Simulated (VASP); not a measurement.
# AlP: how numerical settings change the zone-centre modes, part 2 of 2

Aim: test the modes of AlP against the numerical settings. The starting structure is a computed structure from the Materials Project.

VASP 6.6.1.

Results so far: reference T2 440.4 cm⁻¹.

### Step 3. Modes with a 6×6×6 mesh

Level of this step: LDA; plane waves and PAW (P, Al) (VASP).

Against step 2 the input has a 6×6×6 mesh.

Contents of INCAR:

```
SYSTEM = AlP
PREC = Accurate
ENCUT = 450
EDIFF = 1E-08
NELM = 100
ISMEAR = 0
SIGMA = 0.03
LREAL = .FALSE.
ALGO = Normal
GGA = CA
NBANDS = 10
LORBIT = 11
LWAVE = .FALSE.
LCHARG = .FALSE.
KPAR = 8
IBRION = 8
LEPSILON = .TRUE.
LPEAD = .TRUE.
ISIF = 2
```

Contents of POSCAR:

```
AlP
1.0
    0.0000000000      2.7174794121      2.7174794121
    2.7174794121      0.0000000000      2.7174794121
    2.7174794121      2.7174794121      0.0000000000
P Al
1 1
Direct
    0.2500000000      0.2500000000      0.2500000000
    0.0000000000      0.0000000000      0.0000000000
```

Contents of KPOINTS:

```
Automatic mesh
0
Gamma
6 6 6
0 0 0
```

Potentials, in the order of the species: P and Al (LDA family, release 64).

The run is started by

```bash
$ mpirun -np 8 vasp_std
```

What it wrote:

```text
[banner, memory and clock lines left out]
running    8 mpi-ranks, on    1 nodes
[...]
[... a notice as in an earlier step ...]

 LDA part: xc-table for (Slater(with rela. corr.)+CA(PZ))
 , standard interpolation
 POSCAR, INCAR and KPOINTS ok, starting setup
[...]
entering main loop
       N       E                     dE             d eps       ncg     rms          rms(c)
DAV:   1     0.822626022572E+01    0.82263E+01   -0.29095E+03   320   0.549E+02
DAV:   2    -0.110753632810E+02   -0.19302E+02   -0.18183E+02   410   0.861E+01
DAV:   3    -0.118387858011E+02   -0.76342E+00   -0.76154E+00   392   0.172E+01
DAV:   4    -0.118446009474E+02   -0.58151E-02   -0.58149E-02   410   0.174E+00
[...]
DAV:  11    -0.114035769433E+02   -0.20078E-05   -0.44571E-06   386   0.120E-02    0.131E-02
DAV:  12    -0.114035767114E+02    0.23187E-06   -0.15317E-06   354   0.533E-03    0.236E-03
DAV:  13    -0.114035767029E+02    0.85586E-08   -0.55942E-08   364   0.136E-03
   1 F= -.11403577E+02 E0= -.11403577E+02  d E =-.221786E-19
[...]
RMM:  13    -0.497600505467E-01    0.68775E-09   -0.31251E-07   671   0.138E-05    0.557E-08
 first order change of Fermi-energy  -0.10348E-01
 force on displaced ion       1 direction 1 : -10.296   0.000   0.000
 Born effective charge ion    1 direction 1 :  -2.204   0.000   0.000
 Linear response progress:
  Degree of freedom:   2/  2
       N       E                     dE             d eps       ncg     rms          rms(c)
RMM:   1    -0.698917228123E-02   -0.69892E-02    0.41833E-04  2144   0.570E-01
RMM:   2    -0.593012123551E-02    0.10591E-02   -0.36589E-04  1428   0.132E-01    0.685E-02
RMM:   3    -0.587182143404E-02    0.58300E-04   -0.95529E-06  1522   0.292E-02    0.403E-02
RMM:   4    -0.586609028092E-02    0.57312E-05    0.63652E-06  1470   0.268E-02    0.620E-03
[...]
RMM:   8    -0.585608247987E-02   -0.10575E-06    0.38688E-08  1585   0.774E-05    0.294E-05
RMM:   9    -0.585606036103E-02    0.22119E-07    0.19921E-07  1620   0.285E-05    0.288E-06
RMM:  10    -0.585606869381E-02   -0.83328E-08    0.77092E-08  1644   0.102E-05    0.142E-06
 first order change of Fermi-energy   0.10759E-01
 force on displaced ion       2 direction 1 : -10.293  -0.000  -0.000
 Born effective charge ion    2 direction 1 :   2.210   0.000   0.000
 Born effective charges drift removed
 Linear response finished
```

It took 11 s on 8 MPI ranks of Intel Xeon 6975P-C (Granite Rapids), shared host; peak memory 1.7 GiB.

From OUTCAR (step 3):

```text
  Total        0.0100617      0.0100617      0.0100617      0.0000000      0.0000000     -0.0000000
  in kB        0.4016568      0.4016568      0.4016568      0.0000000      0.0000000     -0.0000000
  external PRESSURE =       0.4016568 kB  Pullay stress =       0.0000000 kB

 POSITION                                       TOTAL-FORCE (eV/Angst)
 -----------------------------------------------------------------------------------
      1.35874      1.35874      1.35874         0.000000      0.000000      0.000000
      0.00000      0.00000      0.00000        -0.000000     -0.000000     -0.000000
 -----------------------------------------------------------------------------------
    total drift:                               -0.000000     -0.000000      0.000000

 MACROSCOPIC STATIC DIELECTRIC TENSOR (including local field effects in DFT)
 ------------------------------------------------------
           8.116123    -0.000000    -0.000000
          -0.000000     8.116123     0.000000
          -0.000000     0.000000     8.116123
 ------------------------------------------------------

 MACROSCOPIC STATIC DIELECTRIC TENSOR IONIC CONTRIBUTION
 ------------------------------------------------------
           2.129869     0.000000    -0.000000
           0.000000     2.129869     0.000000
          -0.000000     0.000000     2.129869
 ------------------------------------------------------

[... 1 part as in an earlier step ...]

[... 1 further part left out ...]
```

With a 6×6×6 mesh the mode is T2 440.6 cm⁻¹, +0.2 cm⁻¹ from the reference.

### Step 4. Modes with a cutoff of 260 eV

Against step 2 the input has ENCUT = 260.

Changes to INCAR since step 3:

```diff
@@ -2,3 +2,3 @@
 PREC = Accurate
-ENCUT = 450
+ENCUT = 260
 EDIFF = 1E-08
```

POSCAR is that of step 3.

Contents of KPOINTS:

```
Automatic mesh
0
Gamma
10 10 10
0 0 0
```

The run is started by

```bash
$ mpirun -np 8 vasp_std
```

What it wrote:

```text
[... set-up lines as in an earlier step ...]
 entering main loop
       N       E                     dE             d eps       ncg     rms          rms(c)
DAV:   1     0.294562055491E+01    0.29456E+01   -0.22244E+03   972   0.344E+02
DAV:   2    -0.114254113925E+02   -0.14371E+02   -0.13773E+02  1280   0.708E+01
DAV:   3    -0.118333081604E+02   -0.40790E+00   -0.40754E+00  1148   0.119E+01
DAV:   4    -0.118357738477E+02   -0.24657E-02   -0.24655E-02  1180   0.114E+00
[...]
DAV:  11    -0.113997432854E+02   -0.19793E-05   -0.45143E-06  1108   0.116E-02    0.131E-02
DAV:  12    -0.113997430696E+02    0.21573E-06   -0.14826E-06  1034   0.517E-03    0.221E-03
DAV:  13    -0.113997430623E+02    0.73672E-08   -0.55388E-08  1060   0.132E-03
   1 F= -.11399743E+02 E0= -.11399743E+02  d E =-.326514E-14
 Linear response reoptimize wavefunctions to high precision
DAV:   1    -0.113997430611E+02    0.11370E-08   -0.36102E-09  1042   0.309E-04
DAV:   2    -0.113997430612E+02   -0.25921E-10   -0.34001E-11   556   0.424E-05
 Linear response to external field (no local field effect), progress :
[...]
RMM:  12    -0.495781299296E-01    0.26186E-08    0.22808E-08  3200   0.263E-06    0.477E-07
 first order change of Fermi-energy   0.20815E-03
 force on displaced ion       1 direction 1 : -10.324  -0.000  -0.000
 Born effective charge ion    1 direction 1 :  -2.215   0.000   0.000
 Linear response progress:
  Degree of freedom:   2/  2
       N       E                     dE             d eps       ncg     rms          rms(c)
RMM:   1    -0.688572008757E-02   -0.68857E-02    0.78312E-04  7987   0.552E-01
RMM:   2    -0.583760998661E-02    0.10481E-02   -0.39510E-04  5355   0.128E-01    0.693E-02
RMM:   3    -0.577799183411E-02    0.59618E-04   -0.72712E-06  5599   0.268E-02    0.407E-02
RMM:   4    -0.577274505131E-02    0.52468E-05   -0.77226E-06  5455   0.266E-02    0.607E-03
[...]
RMM:   8    -0.576154418438E-02   -0.55996E-07   -0.61605E-08  5856   0.675E-05    0.280E-05
RMM:   9    -0.576153164155E-02    0.12543E-07   -0.11450E-08  5935   0.222E-05    0.295E-06
RMM:  10    -0.576152820209E-02    0.34395E-08   -0.23790E-08  5987   0.433E-06    0.155E-06
 first order change of Fermi-energy   0.20494E-04
 force on displaced ion       2 direction 1 : -10.332  -0.000  -0.000
 Born effective charge ion    2 direction 1 :   2.214   0.000   0.000
 Born effective charges drift removed
 Linear response finished
```

It took 10 s on 8 MPI ranks; peak memory 1.6 GiB.

Parts of OUTCAR (step 4):

```text
  Total       -0.0723741     -0.0723741     -0.0723741      0.0000000      0.0000000      0.0000000
  in kB       -2.8891149     -2.8891149     -2.8891149      0.0000000      0.0000000      0.0000000
  external PRESSURE =      -2.8891149 kB  Pullay stress =       0.0000000 kB

 POSITION                                       TOTAL-FORCE (eV/Angst)
 -----------------------------------------------------------------------------------
      1.35874      1.35874      1.35874         0.000000     -0.000000     -0.000000
      0.00000      0.00000      0.00000        -0.000000      0.000000      0.000000
 -----------------------------------------------------------------------------------
    total drift:                               -0.000000     -0.000000     -0.000000

 MACROSCOPIC STATIC DIELECTRIC TENSOR (including local field effects in DFT)
 ------------------------------------------------------
           8.312548     0.000000    -0.000000
          -0.000000     8.312548     0.000000
           0.000000    -0.000000     8.312548
 ------------------------------------------------------

 MACROSCOPIC STATIC DIELECTRIC TENSOR IONIC CONTRIBUTION
 ------------------------------------------------------
           2.138250     0.000000    -0.000000
           0.000000     2.138250     0.000000
          -0.000000     0.000000     2.138250
 ------------------------------------------------------

[... 1 part as in an earlier step ...]

[... 1 further part left out ...]
```

With a cutoff of 260 eV the mode is T2 441.3 cm⁻¹, +0.9 cm⁻¹ from the reference.

### Step 5. Modes with a 14×14×14 mesh

Against step 2 the input has a 14×14×14 mesh.

Changes to INCAR since step 4:

```diff
@@ -2,3 +2,3 @@
 PREC = Accurate
-ENCUT = 260
+ENCUT = 450
 EDIFF = 1E-08
```

POSCAR is that of step 4.

Contents of KPOINTS:

```
Automatic mesh
0
Gamma
14 14 14
0 0 0
```

The run is started by

```bash
$ mpirun -np 8 vasp_std
```

What it wrote:

```text
[... set-up lines as in an earlier step ...]
 entering main loop
       N       E                     dE             d eps       ncg     rms          rms(c)
DAV:   1     0.860910214111E+01    0.86091E+01   -0.29162E+03  2120   0.540E+02
DAV:   2    -0.111308374441E+02   -0.19740E+02   -0.18810E+02  2846   0.881E+01
DAV:   3    -0.118447842305E+02   -0.71395E+00   -0.71312E+00  2600   0.166E+01
DAV:   4    -0.118499840477E+02   -0.51998E-02   -0.51993E-02  2598   0.172E+00
[...]
DAV:  11    -0.114133636758E+02   -0.21186E-05   -0.46584E-06  2470   0.124E-02    0.131E-02
DAV:  12    -0.114133634409E+02    0.23489E-06   -0.15319E-06  2298   0.534E-03    0.228E-03
DAV:  13    -0.114133634324E+02    0.85050E-08   -0.57857E-08  2338   0.138E-03
   1 F= -.11413363E+02 E0= -.11413363E+02  d E =-.621914E-21
 Linear response reoptimize wavefunctions to high precision
DAV:   1    -0.114133634314E+02    0.10568E-08   -0.37600E-09  2384   0.329E-04
DAV:   2    -0.114133634314E+02   -0.31434E-10   -0.35936E-11  1188   0.454E-05
 Linear response to external field (no local field effect), progress :
[...]
force on displaced ion       1 direction 1 : -10.286  -0.000  -0.000
 Born effective charge ion    1 direction 1 :  -2.214   0.000   0.000
 Linear response progress:
  Degree of freedom:   2/  2
       N       E                     dE             d eps       ncg     rms          rms(c)
RMM:   1    -0.712069698439E-02   -0.71207E-02   -0.83605E-04 20410   0.571E-01
RMM:   2    -0.593447887781E-02    0.11862E-02   -0.43864E-04 13350   0.135E-01    0.685E-02
RMM:   3    -0.587111498261E-02    0.63364E-04   -0.19576E-05 14100   0.293E-02    0.403E-02
RMM:   4    -0.586620289827E-02    0.49121E-05   -0.11445E-05 13667   0.268E-02    0.614E-03
RMM:   5    -0.585790595662E-02    0.82969E-05   -0.25081E-06 14325   0.626E-03    0.913E-04
RMM:   6    -0.585591096575E-02    0.19950E-05    0.22509E-07 14524   0.106E-03    0.402E-04
RMM:   7    -0.585440013723E-02    0.15108E-05    0.34922E-07 14514   0.381E-04    0.757E-05
RMM:   8    -0.585443245809E-02   -0.32321E-07   -0.16132E-08 14687   0.731E-05    0.297E-05
RMM:   9    -0.585442289510E-02    0.95630E-08    0.18884E-08 14989   0.232E-05    0.287E-06
 first order change of Fermi-energy   0.11562E-04
 force on displaced ion       2 direction 1 : -10.284  -0.000  -0.000
 Born effective charge ion    2 direction 1 :   2.213   0.000   0.000
 Born effective charges drift removed
 Linear response finished
```

Wall time 57 s (8 MPI ranks); peak memory 4.7 GiB.

From OUTCAR (step 5):

```text
  Total       -0.0009486     -0.0009486     -0.0009486      0.0000000      0.0000000      0.0000000
  in kB       -0.0378663     -0.0378663     -0.0378663      0.0000000      0.0000000      0.0000000
  external PRESSURE =      -0.0378663 kB  Pullay stress =       0.0000000 kB

 POSITION                                       TOTAL-FORCE (eV/Angst)
 -----------------------------------------------------------------------------------
      1.35874      1.35874      1.35874        -0.000000     -0.000000     -0.000000
      0.00000      0.00000      0.00000         0.000000      0.000000      0.000000
 -----------------------------------------------------------------------------------
    total drift:                               -0.000000     -0.000000      0.000000

 MACROSCOPIC STATIC DIELECTRIC TENSOR (including local field effects in DFT)
 ------------------------------------------------------
           8.339524     0.000000    -0.000000
          -0.000000     8.339524    -0.000000
           0.000000     0.000000     8.339524
 ------------------------------------------------------

 MACROSCOPIC STATIC DIELECTRIC TENSOR IONIC CONTRIBUTION
 ------------------------------------------------------
           2.145665     0.000000    -0.000000
           0.000000     2.145665    -0.000000
          -0.000000    -0.000000     2.145665
 ------------------------------------------------------

[... 1 part as in an earlier step ...]

[... 1 further part left out ...]
```

With a 14×14×14 mesh the mode is T2 440.4 cm⁻¹, as with the reference.

### Step 6. Modes with finite displacements

Against step 2 the input has IBRION = 6, NFREE = 2, POTIM = 0.015, no LEPSILON and no LPEAD (also changed: NSW).

Changes to INCAR since step 5:

```diff
@@ -15,5 +15,6 @@
 KPAR = 8
-IBRION = 8
-LEPSILON = .TRUE.
-LPEAD = .TRUE.
+IBRION = 6
+NFREE = 2
+POTIM = 0.015
+NSW = 1
 ISIF = 2
```

POSCAR is that of step 5.

Contents of KPOINTS:

```
Automatic mesh
0
Gamma
10 10 10
0 0 0
```

The run is started by

```bash
$ mpirun -np 8 vasp_std
```

What it wrote:

```text
[... set-up lines as in an earlier step ...]
 entering main loop
       N       E                     dE             d eps       ncg     rms          rms(c)
[... 13 cycles as in an earlier step ...]
   1 F= -.11413212E+02 E0= -.11413212E+02  d E =-.114444E-12
[...]
2 F= -.11412056E+02 E0= -.11412056E+02  d E =-.387136E-21
[...]
3 F= -.11412056E+02 E0= -.11412056E+02  d E =-.388105E-21
[...]
4 F= -.11412055E+02 E0= -.11412055E+02  d E =-.387598E-21
[...]
5 F= -.11412055E+02 E0= -.11412055E+02  d E =-.386772E-21
 Finite differences progress:
  Degree of freedom:   2/  2
  Displacement:        2/  2
  Total:               4/  4
```

Wall time 9.4 s (8 MPI ranks); peak memory 1.8 GiB; 72 s of CPU time.

OUTCAR, selected parts (step 6):

```text
  Total       -0.0004400      0.0027342      0.0027342      0.0000000     -0.1300446      0.0000000
  in kB       -0.0175658      0.1091490      0.1091490      0.0000000     -5.1912763      0.0000000
  external PRESSURE =       0.0669107 kB  Pullay stress =       0.0000000 kB

 POSITION                                       TOTAL-FORCE (eV/Angst)
 -----------------------------------------------------------------------------------
      1.35874      1.35874      1.35874        -0.154232      0.000000      0.000000
     -0.01500      0.00000      0.00000         0.154232      0.000000      0.000000
 -----------------------------------------------------------------------------------
    total drift:                                0.000014     -0.000000     -0.000000

  FREE ENERGIE OF THE ION-ELECTRON SYSTEM (eV)
  ---------------------------------------------------
  free  energy   TOTEN  =       -11.4120554951 eV

  energy  without entropy=      -11.4120554951  energy(sigma->0) =      -11.41205550

[... 2 parts as in an earlier step ...]

[... 1 further part left out ...]
[key lines of the parts left out:]
E-fermi :   4.8043
```

The last energy, forces and stress in OUTCAR belong to the last displaced cell, not to that of POSCAR.

With finite displacements the mode is T2 440.3 cm⁻¹, -0.1 cm⁻¹ from the reference.

### Step 7. The runs compared

```csv
run,T2,method,core minutes
reference,440.4,perturbation theory,3.6
a 6×6×6 mesh,440.6,perturbation theory,1.49
a cutoff of 260 eV,441.3,perturbation theory,1.39
a 14×14×14 mesh,440.4,perturbation theory,7.6
finite displacements,440.3,finite displacements,1.25
```

Modes are in cm⁻¹, degenerate ones as one, matched between runs by symmetry and order. A number in brackets counts the listed modes of one symmetry from the lowest. The symmetry labels come from an automatic analysis and can be wrong where levels nearly coincide. Core minutes are wall time times ranks of the run shown, on a shared host.

### Step 8. Summary of results

* T2, reference: 440.4 cm⁻¹
* T2, a 6×6×6 mesh: 440.6 cm⁻¹
* T2, a cutoff of 260 eV: 441.3 cm⁻¹
* T2, a 14×14×14 mesh: 440.4 cm⁻¹
* T2, finite displacements: 440.3 cm⁻¹

In words: The largest change comes with a cutoff of 260 eV: +0.9 cm⁻¹ in T2. On finer settings the modes change by less than 0.1 cm⁻¹ with a 14×14×14 mesh. Other changes move the modes by more: +0.9 cm⁻¹ in T2 with a cutoff of 260 eV. The dielectric constants and Born charges in the logs aren't compared here; at a small gap they can be far off, and in a run without a gap they mean nothing. The frequencies are harmonic, and the splitting of polar modes by their long-range field is left out. Further runs on this material are not shown.

[Lines on the potential files, build, host, timing and source positions are cut from VASP's logs without a mark.]

[Logs are printed without paths, hosts, clocks, repeated set-up lines and the standing remarks that a program may print on its own settings, such as how far it seeks lower states.]

[Hosts, paths, dates, database ids (printed as entryN), source tags and the programs' standing remarks are cut or masked in the printed files.]
